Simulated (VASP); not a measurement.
# BePd (P4/mmm) in VASP: a series of runs

Runs on BePd. Level: PBEsol. Tasks: single point.

Everything below comes from runs of VASP 6.6.1. Logs are shortened: lines on timing, memory, paths and dates and some standing lists are left out, and cuts for length are marked.

### Step 1. The cell of the first run

It takes space group P4/mmm (No. 123, tetragonal). Conventional cell: a = 2.647 Å, b = 2.647 Å, c = 3.177 Å, α = 90.00°, β = 90.00°, γ = 90.00°. Within 3.2 Å of Be (site symmetry 4/mmm) lie 8 Pd at 2.45 Å and 6 Be at 2.65 to 3.18 Å. Within 3.2 Å of Pd (site symmetry 4/mmm) lie 8 Be at 2.45 Å and 6 Pd at 2.65 to 3.18 Å.

### Step 2. Single point, PBEsol

INCAR reads:

```
PREC = Accurate ; ENCUT = 520
EDIFF = 1E-6 ; ISMEAR = 0
SIGMA = 0.15 ; LREAL = False
LASPH = True ; NELM = 80
ALGO = Fast ; ISIF = 2
LWAVE = False ; LCHARG = True
GGA = PS ; LELF = True
LVHAR = True ; NBANDS = 13
```

KPOINTS reads:

```
Automatic mesh
0
Gamma
  18 18 18
```

POSCAR reads:

```
BePd
1.0
    2.6471343492      0.0000000000      0.0000000000
    0.0000000000      2.6471343492      0.0000000000
    0.0000000000      0.0000000000      3.1765612191
Be Pd
1 1
Direct
    0.0000000000      0.0000000000      0.0000000000
    0.5000000000      0.5000000000      0.5000000000
```

Potentials or basis: VASP PAW PBE potentials, release 64 (Be, Pd).

Launch:

```
$ cat potpaw_PBE.64/Be/POTCAR potpaw_PBE.64/Pd/POTCAR > POTCAR
$ mpirun -np 1 vasp_std > vasp.out
```

OUTCAR:

```text
PREC = Accurate
   ENCUT = 520
   EDIFF = 1E-6
   ISMEAR = 0
   LREAL = False
   LASPH = True
   NELM = 80
   ISIF = 2
   GGA = PS

 ion  position               nearest neighbor table
   1  0.000  0.000  0.000-   2 2.45   2 2.45   2 2.45   2 2.45   2 2.45   2 2.45   2 2.45   2 2.45

   2  0.500  0.500  0.500-   1 2.45   1 2.45   1 2.45   1 2.45   1 2.45   1 2.45   1 2.45   1 2.45

  LATTYP: Found a simple tetragonal cell.
 ALAT       =     2.6471343492
 C/A-ratio  =     1.2000000000

  Lattice vectors:

 A1 = (   2.6471343492,   0.0000000000,   0.0000000000)
 A2 = (   0.0000000000,   2.6471343492,   0.0000000000)
 A3 = (   0.0000000000,   0.0000000000,   3.1765612191)

Analysis of symmetry for initial positions (statically):
=====================================================================
 Subroutine PRICEL returns:
 Original cell was already a primitive cell.

 Routine SETGRP: Setting up the symmetry group for a
 simple tetragonal supercell.

 Subroutine GETGRP returns: Found 16 space group operations
 (whereof 16 operations were pure point group operations)
 out of a pool of 16 trial point group operations.

The static configuration has the point symmetry D_4h.

Analysis of symmetry for dynamics (positions and initial velocities):
=====================================================================
 Subroutine PRICEL returns:
 Original cell was already a primitive cell.

 Routine SETGRP: Setting up the symmetry group for a
 simple tetragonal supercell.

 Subroutine GETGRP returns: Found 16 space group operations
 (whereof 16 operations were pure point group operations)
 out of a pool of 16 trial point group operations.

The dynamic configuration has the point symmetry D_4h.

 Subroutine INISYM returns: Found 16 space group operations
 (whereof 16 operations are pure point group operations),
 and found     1 'primitive' translations

----------------------------------------------------------------------------------------

                                     Primitive cell

  volume of cell :      22.2592

  direct lattice vectors                    reciprocal lattice vectors
     2.647134349  0.000000000  0.000000000     0.377766999  0.000000000  0.000000000
     0.000000000  2.647134349  0.000000000     0.000000000  0.377766999  0.000000000
     0.000000000  0.000000000  3.176561219     0.000000000  0.000000000  0.314805833

  length of vectors
     2.647134349  2.647134349  3.176561219     0.377766999  0.377766999  0.314805833

  position of ions in fractional coordinates (direct lattice)
     0.000000000  0.000000000  0.000000000
     0.500000000  0.500000000  0.500000000

  ion indices of the primitive-cell ions
   primitive index   ion index
                 1           1
                 2           2

----------------------------------------------------------------------------------------

 KPOINTS: Automatic mesh

Automatic generation of k-mesh.
 Grid dimensions read from file:
 generate k-points for:   18   18   18

 Generating k-lattice:

  Cartesian coordinates                     Fractional coordinates (reciprocal lattice)
     0.020987056  0.000000000  0.000000000     0.055555556  0.000000000  0.000000000
     0.000000000  0.020987056  0.000000000     0.000000000  0.055555556  0.000000000
     0.000000000  0.000000000  0.017489213     0.000000000  0.000000000  0.055555556

  Length of vectors
     0.020987056  0.020987056  0.017489213

  Shift w.r.t. Gamma in fractional coordinates (k-lattice)
     0.000000000  0.000000000  0.000000000

 Subroutine IBZKPT returns following result:
 ===========================================

 Found    550 irreducible k-points:

 Following reciprocal coordinates:
            Coordinates               Weight
  0.000000  0.000000  0.000000      1.000000
  0.055556  0.000000  0.000000      4.000000
  0.111111  0.000000  0.000000      4.000000
  0.166667  0.000000  0.000000      4.000000
  0.222222  0.000000  0.000000      4.000000
  0.277778  0.000000  0.000000      4.000000
[... 16 lines left out ...]
  0.277778  0.111111  0.000000      8.000000
  0.333333  0.111111  0.000000      8.000000
 [... further k-points ...]
   k-points           NKPTS =    550   k-points in BZ     NKDIM =    550   number of bands    NBANDS=     13
   number of dos      NEDOS =    301   number of ions     NIONS =      2
   total plane-waves  NPLWV =   9600
   dimension x,y,z NGX =    20 NGY =   20 NGZ =   24
   dimension x,y,z NGXF=    40 NGYF=   40 NGZF=   48
   ions per type =               1   1
   NGX,Y,Z   is equivalent  to a cutoff of  12.56, 12.56, 12.56 a.u.
   NGXF,Y,Z  is equivalent  to a cutoff of  25.12, 25.12, 25.12 a.u.
 SYSTEM =  unknown system
   PREC   = accura    normal or accurate (medium, high low for compatibility)
   ISTART =      0    job   : 0-new  1-cont  2-samecut
   ICHARG =      2    charge: 1-file 2-atom 10-const
   ISPIN  =      1    spin polarized calculation?
   LNONCOLLINEAR =      F non collinear calculations
   LSORBIT =      F    spin-orbit coupling
   LASPH  =      T    aspherical Exc in radial PAW
   ENCUT  =  520.0 eV  38.22 Ry    6.18 a.u.   4.92  4.92  5.91*2*pi/ulx,y,z
   NELM   =     80;   NELMIN=  2; NELMDL= -5     # of ELM steps
   EDIFF  = 0.1E-05   stopping-criterion for ELM
   LREAL  =      F    real-space projection
   EDIFFG = 0.1E-04   stopping-criterion for IOM
   NSW    =      0    number of steps for IOM
   IBRION =     -1    ionic relax: 0-MD 1-quasi-New 2-CG
   NFREE  =      0    steps in history (QN), initial steepest desc. (CG)
   ISIF   =      2    stress and relaxation
   ISYM   =      2    0-nonsym 1-usesym 2-fastsym
   POTIM  = 0.5000    time-step for ionic-motion
   TEBEG  =    0.0;   TEEND  =   0.0 temperature during run
   PSTRESS=    0.0 pullay stress
   NELECT =      12.0000    total number of electrons
   NUPDOWN=      -1.0000    fix difference up-down
   EMIN   =  10.00;   EMAX   =-10.00  energy-range for DOS
   EFERMI =   0.00;   METHOD = LEGACY
   ISMEAR =     0;   SIGMA  =   0.15  broadening in eV -4-tet -1-fermi 0-gaus
   EFERMI_NEDOS =   21; number of points for ismear=-14 and -15
   IALGO  =     68    algorithm
   IMIX   =      4    mixing-type and parameters
     AMIX     =   0.40;   BMIX     =  1.00
     AMIX_MAG =   1.60;   BMIX_MAG =  1.00
  volume/ion in A,a.u.               =      11.13        75.11
  Fermi-wavevector in a.u.,A,eV,Ry     =   1.332393  2.517857 24.154012  1.775270
  Thomas-Fermi vector in A             =   2.461331
   LORBIT       =      0    0 simple, 1 ext, 2 COOP (PROOUT), +10 PAW based schemes
   GGA     = PS    functional components
   LHFCALC =     F    Hartree Fock is set to
   AEXX    =    0.0000 exact exchange contribution
   IVDW    =     0    specifies the selected vdW correction
   LEPSILON=     F    determine dielectric tensor
   LRPA    =     F    only Hartree local field effects (RPA)
 non-spin polarized calculation
 RMM-DIIS sequential band-by-band and
 Gauss-broadening in eV      SIGMA  =   0.15
  energy-cutoff  :      520.00
  volume of cell :       22.26
 maximum number of plane-waves:       618
 NGX is ok and might be reduce to    20
   NGX =  9   NGY =  9   NGZ = 11

 number of electron      11.9999996 magnetization

 Free energy of the ion-electron system (eV)
  ---------------------------------------------------
  ext. energy  EPLUGINS =         0.00000000
  ---------------------------------------------------
  free energy    TOTEN  =       -11.09252253 eV

  energy without entropy =      -11.08797024  energy(sigma->0) =      -11.09024639

 E-fermi :   9.4929     XC(G=0): -12.4929

 val. band max:        9.4830390711   @ k =   0.3333   0.2222   0.5000
 cond. band min:       9.5041989100   @ k =   0.3889   0.2778   0.3889
 fundamental gap:      0.0211598389
 Fermi energy:         9.4928612905

 k-point     1 :       0.0000    0.0000    0.0000
  band No.  band energies     occupation
      1       0.1062      2.00000
      2       3.9146      2.00000
      3       4.1837      2.00000
      4       7.4029      2.00000
      5       7.4029      2.00000
      6       8.1448      2.00000
      7      11.9974      0.00000
      8      17.0375      0.00000
      9      17.0375      0.00000
     10      21.4445      0.00000
     11      25.0127      0.00000
     12      28.2606      0.00000
     13      31.2197      0.00000

 k-point     2 :       0.0556    0.0000    0.0000
  band No.  band energies     occupation
      1       0.1736      2.00000
      2       3.9546      2.00000
      3       4.2178      2.00000
      4       7.2688      2.00000
      5       7.4098      2.00000
      6       8.0815      2.00000
      7      12.1844      0.00000
      8      16.7056      0.00000
      9      17.1397      0.00000
     10      21.4220      0.00000
     11      25.2734      0.00000
     12      28.2796      0.00000
     13      31.1391      0.00000

 k-point     3 :       0.1111    0.0000    0.0000
  band No.  band energies     occupation
      1       0.3709      2.00000
      2       4.0567      2.00000
      3       4.3325      2.00000
      4       6.9256      2.00000
      5       7.4296      2.00000
      6       7.9050      2.00000
      7      12.6879      0.00000
      8      15.8737      0.00000
      9      17.4344      0.00000
     10      21.3415      0.00000
     11      25.7456      0.00000
     12      28.4854      0.00000
     13      30.4407      0.00000

 k-point     4 :       0.1667    0.0000    0.0000
  band No.  band energies     occupation
      1       0.6845      2.00000
      2       4.1808      2.00000
      3       4.5496      2.00000
      4       6.4836      2.00000
      5       7.4602      2.00000
      6       7.6498      2.00000
      7      13.4035      0.00000
      8      14.8167      0.00000
      9      17.8913      0.00000
     10      21.1936      0.00000
     11      25.8788      0.00000
     12      29.0364      0.00000
     13      29.0763      0.00000

 k-point     5 :       0.2222    0.0000    0.0000
  band No.  band energies     occupation
      1       1.0924      2.00000
      2       4.3081      2.00000
      3       4.8537      2.00000
      4       6.0274      2.00000
      5       7.3579      2.00000
      6       7.4980      2.00000
      7      13.7234      0.00000
      8      14.2544      0.00000
      9      18.4728      0.00000
     10      20.9842      0.00000
     11      25.6546      0.00000
     12      27.4519      0.00000
     13      29.5653      0.00000
[... 257 lines left out ...]
 k-point    22 :       0.2222    0.1111    0.0000
  band No.  band energies     occupation
      1       1.3490      2.00000
      2       4.5376      2.00000
      3       4.9024      2.00000
      4       6.0613      2.00000
      5       7.1166      2.00000
      6       7.1814      2.00000
      7      13.8481      0.00000
      8      14.7161      0.00000
      9      17.4813      0.00000
     10      21.0918      0.00000
     11      26.8472      0.00000
     12      27.4680      0.00000
     13      29.3128      0.00000

 k-point    23 :       0.2778    0.1111    0.0000
  band No.  band energies     occupation
      1       1.8177      2.00000
      2       4.6691      2.00000
      3       5.1818      2.00000
      4       5.6719      2.00000
      5       6.8977      2.00000
      6       7.2306      2.00000
      7      12.8429      0.00000
      8      15.5756      0.00000
      9      18.0409      0.00000
     10      20.9608      0.00000
     11      25.9470      0.00000
     12      26.2101      0.00000
     13      28.6637      0.00000

 k-point    24 :       0.3333    0.1111    0.0000
  band No.  band energies     occupation
      1       2.3157      2.00000
      2       4.7959      2.00000
      3       5.3216      2.00000
      4       5.3396      2.00000
      5       6.8332      2.00000
      6       7.2816      2.00000
      7      11.9663      0.00000
      8      16.4864      0.00000
      9      18.5960      0.00000
     10      20.8943      0.00000
     11      24.5168      0.00000
     12      25.4523      0.00000
     13      27.8009      0.00000

 [... further k-points ...]

------------------------ aborting loop because EDIFF is reached ----------------------------------------

  FORCE on cell =-STRESS in cart. coord.  units (eV):
  Direction    XX          YY          ZZ          XY          YZ          ZX
  --------------------------------------------------------------------------------------
  -------------------------------------------------------------------------------------
  Total        0.9728831      0.9728831     -1.5890191      0.0000000      0.0000000      0.0000000
  in kB       70.0264429     70.0264429   -114.3748434      0.0000000      0.0000000      0.0000000
  external PRESSURE =       8.5593474 kB  Pullay stress =       0.0000000 kB

 VOLUME and BASIS-vectors are now :
 -----------------------------------------------------------------------------
  energy-cutoff  :      520.00
  volume of cell :       22.26
      direct lattice vectors                 reciprocal lattice vectors
     2.647134349  0.000000000  0.000000000     0.377766999  0.000000000  0.000000000
     0.000000000  2.647134349  0.000000000     0.000000000  0.377766999  0.000000000
     0.000000000  0.000000000  3.176561219     0.000000000  0.000000000  0.314805833

 POSITION                                       TOTAL-FORCE (eV/Angst)
 -----------------------------------------------------------------------------------
      0.00000      0.00000      0.00000         0.000000      0.000000      0.000000
      1.32357      1.32357      1.58828         0.000000      0.000000      0.000000
 -----------------------------------------------------------------------------------
    total drift:                               -0.000000      0.000000      0.000000

  FREE ENERGIE OF THE ION-ELECTRON SYSTEM (eV)
  ---------------------------------------------------
  free  energy   TOTEN  =       -11.0925225265 eV

  energy  without entropy=      -11.0879702435  energy(sigma->0) =      -11.09024639
```

Wall time 49 s (1 thread of Intel Xeon Platinum 8559C (Emerald Rapids), shared host); peak memory 0.27 GiB.

Results:

* Free energy: -11.0925 eV
* Pressure: 0.9 GPa
* Band gap on the k mesh: zero (bands 6 and 7 overlap by 6.77 eV)

Caveat: the stress differs along the axes, from -11 to 7 GPa; the PAW data sets were made with another functional, which shifts forces and pressure a little.

### Step 3. Single point, PBEsol

INCAR reads:

```
SYSTEM = BePd
PREC = Accurate
ENCUT = 520
EDIFF = 1E-6
ISMEAR = 0
SIGMA = 0.15
LREAL = .FALSE.
LASPH = .TRUE.
NELM = 60
ALGO = Fast
ISIF = 2
LWAVE = .FALSE.
LCHARG = .TRUE.
GGA = PS
LELF = .TRUE.
LVHAR = .TRUE.
NBANDS = 13
```

KPOINTS reads:

```
Automatic mesh
0
G
  18 18 18
  0 0 0
```

POSCAR reads:

```
BePd
1.0
    3.0558933820      0.0000000000      0.0000000000
    0.0000000000      3.0558933820      0.0000000000
    0.0000000000      0.0000000000      2.3835968380
Be Pd
1 1
Direct
    0.0000000000      0.0000000000      0.0000000000
    0.5000000000      0.5000000000      0.5000000000
```

Potentials or basis: VASP PAW PBE potentials, release 64 (Be, Pd).

Launch:

```
$ cat potpaw_PBE.64/Be/POTCAR potpaw_PBE.64/Pd/POTCAR > POTCAR
$ mpirun -np 1 vasp_std > vasp.out
```

It took 40 s on 1 thread of Intel Xeon Platinum 8559C (Emerald Rapids), shared host; peak memory 0.27 GiB.

It converged, with:

```
Free energy            : -10.4949 eV
Pressure               : 11.2 GPa
Band gap on the k mesh : zero (bands 6 and 7 overlap by 6.32 eV)
```

Stress tensor (GPa, compression positive):
```
-14.50   0.00   0.00
  0.00 -14.50   0.00
  0.00   0.00  62.62
```

Levels at points of the mesh, in eV from the Fermi level:
```tsv
k point	band 3	band 4	band 5	band 6	band 7	band 8	band 9	band 10
(0.00, 0.00, 0.00)	-5.06	-2.70	-1.05	-1.05	3.39	3.39	11.36	12.27
(0.50, 0.00, 0.00)	-5.21	-4.21	-1.60	-1.00	-0.87	8.86	10.34	11.71
(0.50, 0.50, 0.00)	-2.51	-2.51	-1.71	-1.44	-1.44	3.43	4.60	13.32
(0.00, 0.00, 0.50)	-4.67	-3.80	-2.30	-2.12	2.85	10.09	10.09	11.29
(0.50, 0.00, 0.50)	-3.67	-2.89	-1.56	-0.50	0.00	7.02	8.00	8.12
(0.50, 0.50, 0.50)	-5.33	-1.32	0.13	4.88	5.47	6.14	6.14	6.84
```

Caveat: the stress differs along the axes, from -15 to 63 GPa; the PAW data sets were made with another functional, which shifts forces and pressure a little.

### Step 4. Single point, PBEsol

INCAR reads:

```
SYSTEM = BePd
PREC = Accurate
ENCUT = 520
EDIFF = 1E-7
ISMEAR = 0
SIGMA = 0.15
LREAL = .False.
LASPH = .True.
NELM = 60
ALGO = Fast
ISIF = 2
LWAVE = .False.
LCHARG = .False.
GGA = PS
NBANDS = 13
```

KPOINTS reads:

```
Automatic mesh
0
Gamma
  18 18 18
  0 0 0
```

POSCAR reads:

```
BePd
1.0
    2.5774403001      0.0000000000      0.0000000000
    0.0000000000      2.5774403001      0.0000000000
    0.0000000000      0.0000000000      3.3506723901
Be Pd
1 1
Direct
    0.0000000000      0.0000000000      0.0000000000
    0.5000000000      0.5000000000      0.5000000000
```

Launch:

```
$ cat potpaw_PBE.64/Be/POTCAR potpaw_PBE.64/Pd/POTCAR > POTCAR
$ mpirun -np 1 vasp_std > vasp.out
```

It took 64 s on 1 thread of Intel Xeon Platinum 8559C (Emerald Rapids), shared host; peak memory 0.27 GiB.

The run converged. Its results:

* Free energy: -10.9138 eV
* Pressure: 4.4 GPa
* Band gap on the k mesh: zero (bands 6 and 7 overlap by 7.37 eV)

Stress tensor (GPa, compression positive):
```
 14.38   0.00   0.00
  0.00  14.38   0.00
  0.00   0.00 -15.47
```

Levels at points of the mesh, in eV from the Fermi level:
```tsv
k point	band 3	band 4	band 5	band 6	band 7	band 8	band 9	band 10
(0.00, 0.00, 0.00)	-5.37	-1.93	-1.93	-0.94	1.42	8.50	8.50	10.57
(0.50, 0.00, 0.00)	-4.71	-3.34	-2.76	-1.65	1.73	9.09	9.81	10.38
(0.50, 0.50, 0.00)	-3.94	-3.34	-0.32	-0.32	0.33	6.90	7.90	8.10
(0.00, 0.00, 0.50)	-5.56	-2.45	-2.45	-2.24	-0.92	11.39	11.39	13.39
(0.50, 0.00, 0.50)	-2.62	-2.37	-1.93	-1.59	-1.22	5.34	5.76	11.50
(0.50, 0.50, 0.50)	-5.63	-1.47	0.33	5.56	5.68	5.68	6.05	6.52
```

Caveat: the stress differs along the axes, from -15 to 14 GPa; the PAW data sets were made with another functional, which shifts forces and pressure a little.

### Step 5. Single point, PBEsol

INCAR reads:

```
  ALGO = Fast
  EDIFF = 1E-7
  ENCUT = 520
  GGA = PS
  ISIF = 2
  ISMEAR = 0
  LASPH = True
  LCHARG = False
  LREAL = False
  LWAVE = False
  NBANDS = 13
  NELM = 80
  PREC = Accurate
  SIGMA = 0.15
```

KPOINTS reads:

```
k-points
0
Gamma
  18 18 18
```

POSCAR reads:

```
BePd
1.0
    2.7250355382      0.0000000000      0.0000000000
    0.0000000000      2.7250355382      0.0000000000
    0.0000000000      0.0000000000      2.9975390920
Be Pd
1 1
Direct
    0.0000000000      0.0000000000      0.0000000000
    0.5000000000      0.5000000000      0.5000000000
```

Launch:

```
$ cat potpaw_PBE.64/Be/POTCAR potpaw_PBE.64/Pd/POTCAR > POTCAR
$ mpirun -np 1 vasp_std > vasp.out
```

Wall time 56 s (1 thread of Intel Xeon Platinum 8559C (Emerald Rapids), shared host); peak memory 0.27 GiB.

It converged, with:

```yaml
Free_energy: -11.1931 eV
Pressure: -1.8 GPa
Band_gap_on_the_k_mesh: zero (bands 6 and 7 overlap by 6.35 eV)
```

Stress tensor (GPa, compression positive):
```
 0.44  0.00  0.00
 0.00  0.44  0.00
 0.00  0.00 -6.36
```

Levels at points of the mesh, in eV from the Fermi level:
```
           k point  band 3  band 4  band 5  band 6  band 7  band 8  band 9  band 10
(0.00, 0.00, 0.00)   -5.42   -2.29   -2.29   -1.88    3.74    6.45    6.45    13.25
(0.50, 0.00, 0.00)   -4.38   -4.24   -3.49   -2.10    0.61    9.65   10.98    11.02
(0.50, 0.50, 0.00)   -3.64   -3.64   -1.34   -1.34   -0.79    6.46    6.76     7.85
(0.00, 0.00, 0.50)   -5.20   -3.37   -3.37   -1.81   -0.87   10.59   10.59    11.96
(0.50, 0.00, 0.50)   -3.14   -2.83   -2.13   -1.69   -1.36    5.28    5.84     9.63
(0.50, 0.50, 0.50)   -6.16   -1.36   -0.76    4.94    5.65    5.79    5.79     6.42
```

Caveat: the stress differs along the axes, from -6 to 0 GPa; the PAW data sets were made with another functional, which shifts forces and pressure a little.

[end of part 1 of 2]

The gap in the log of VASP goes by the Fermi energy; the results here count the filled bands.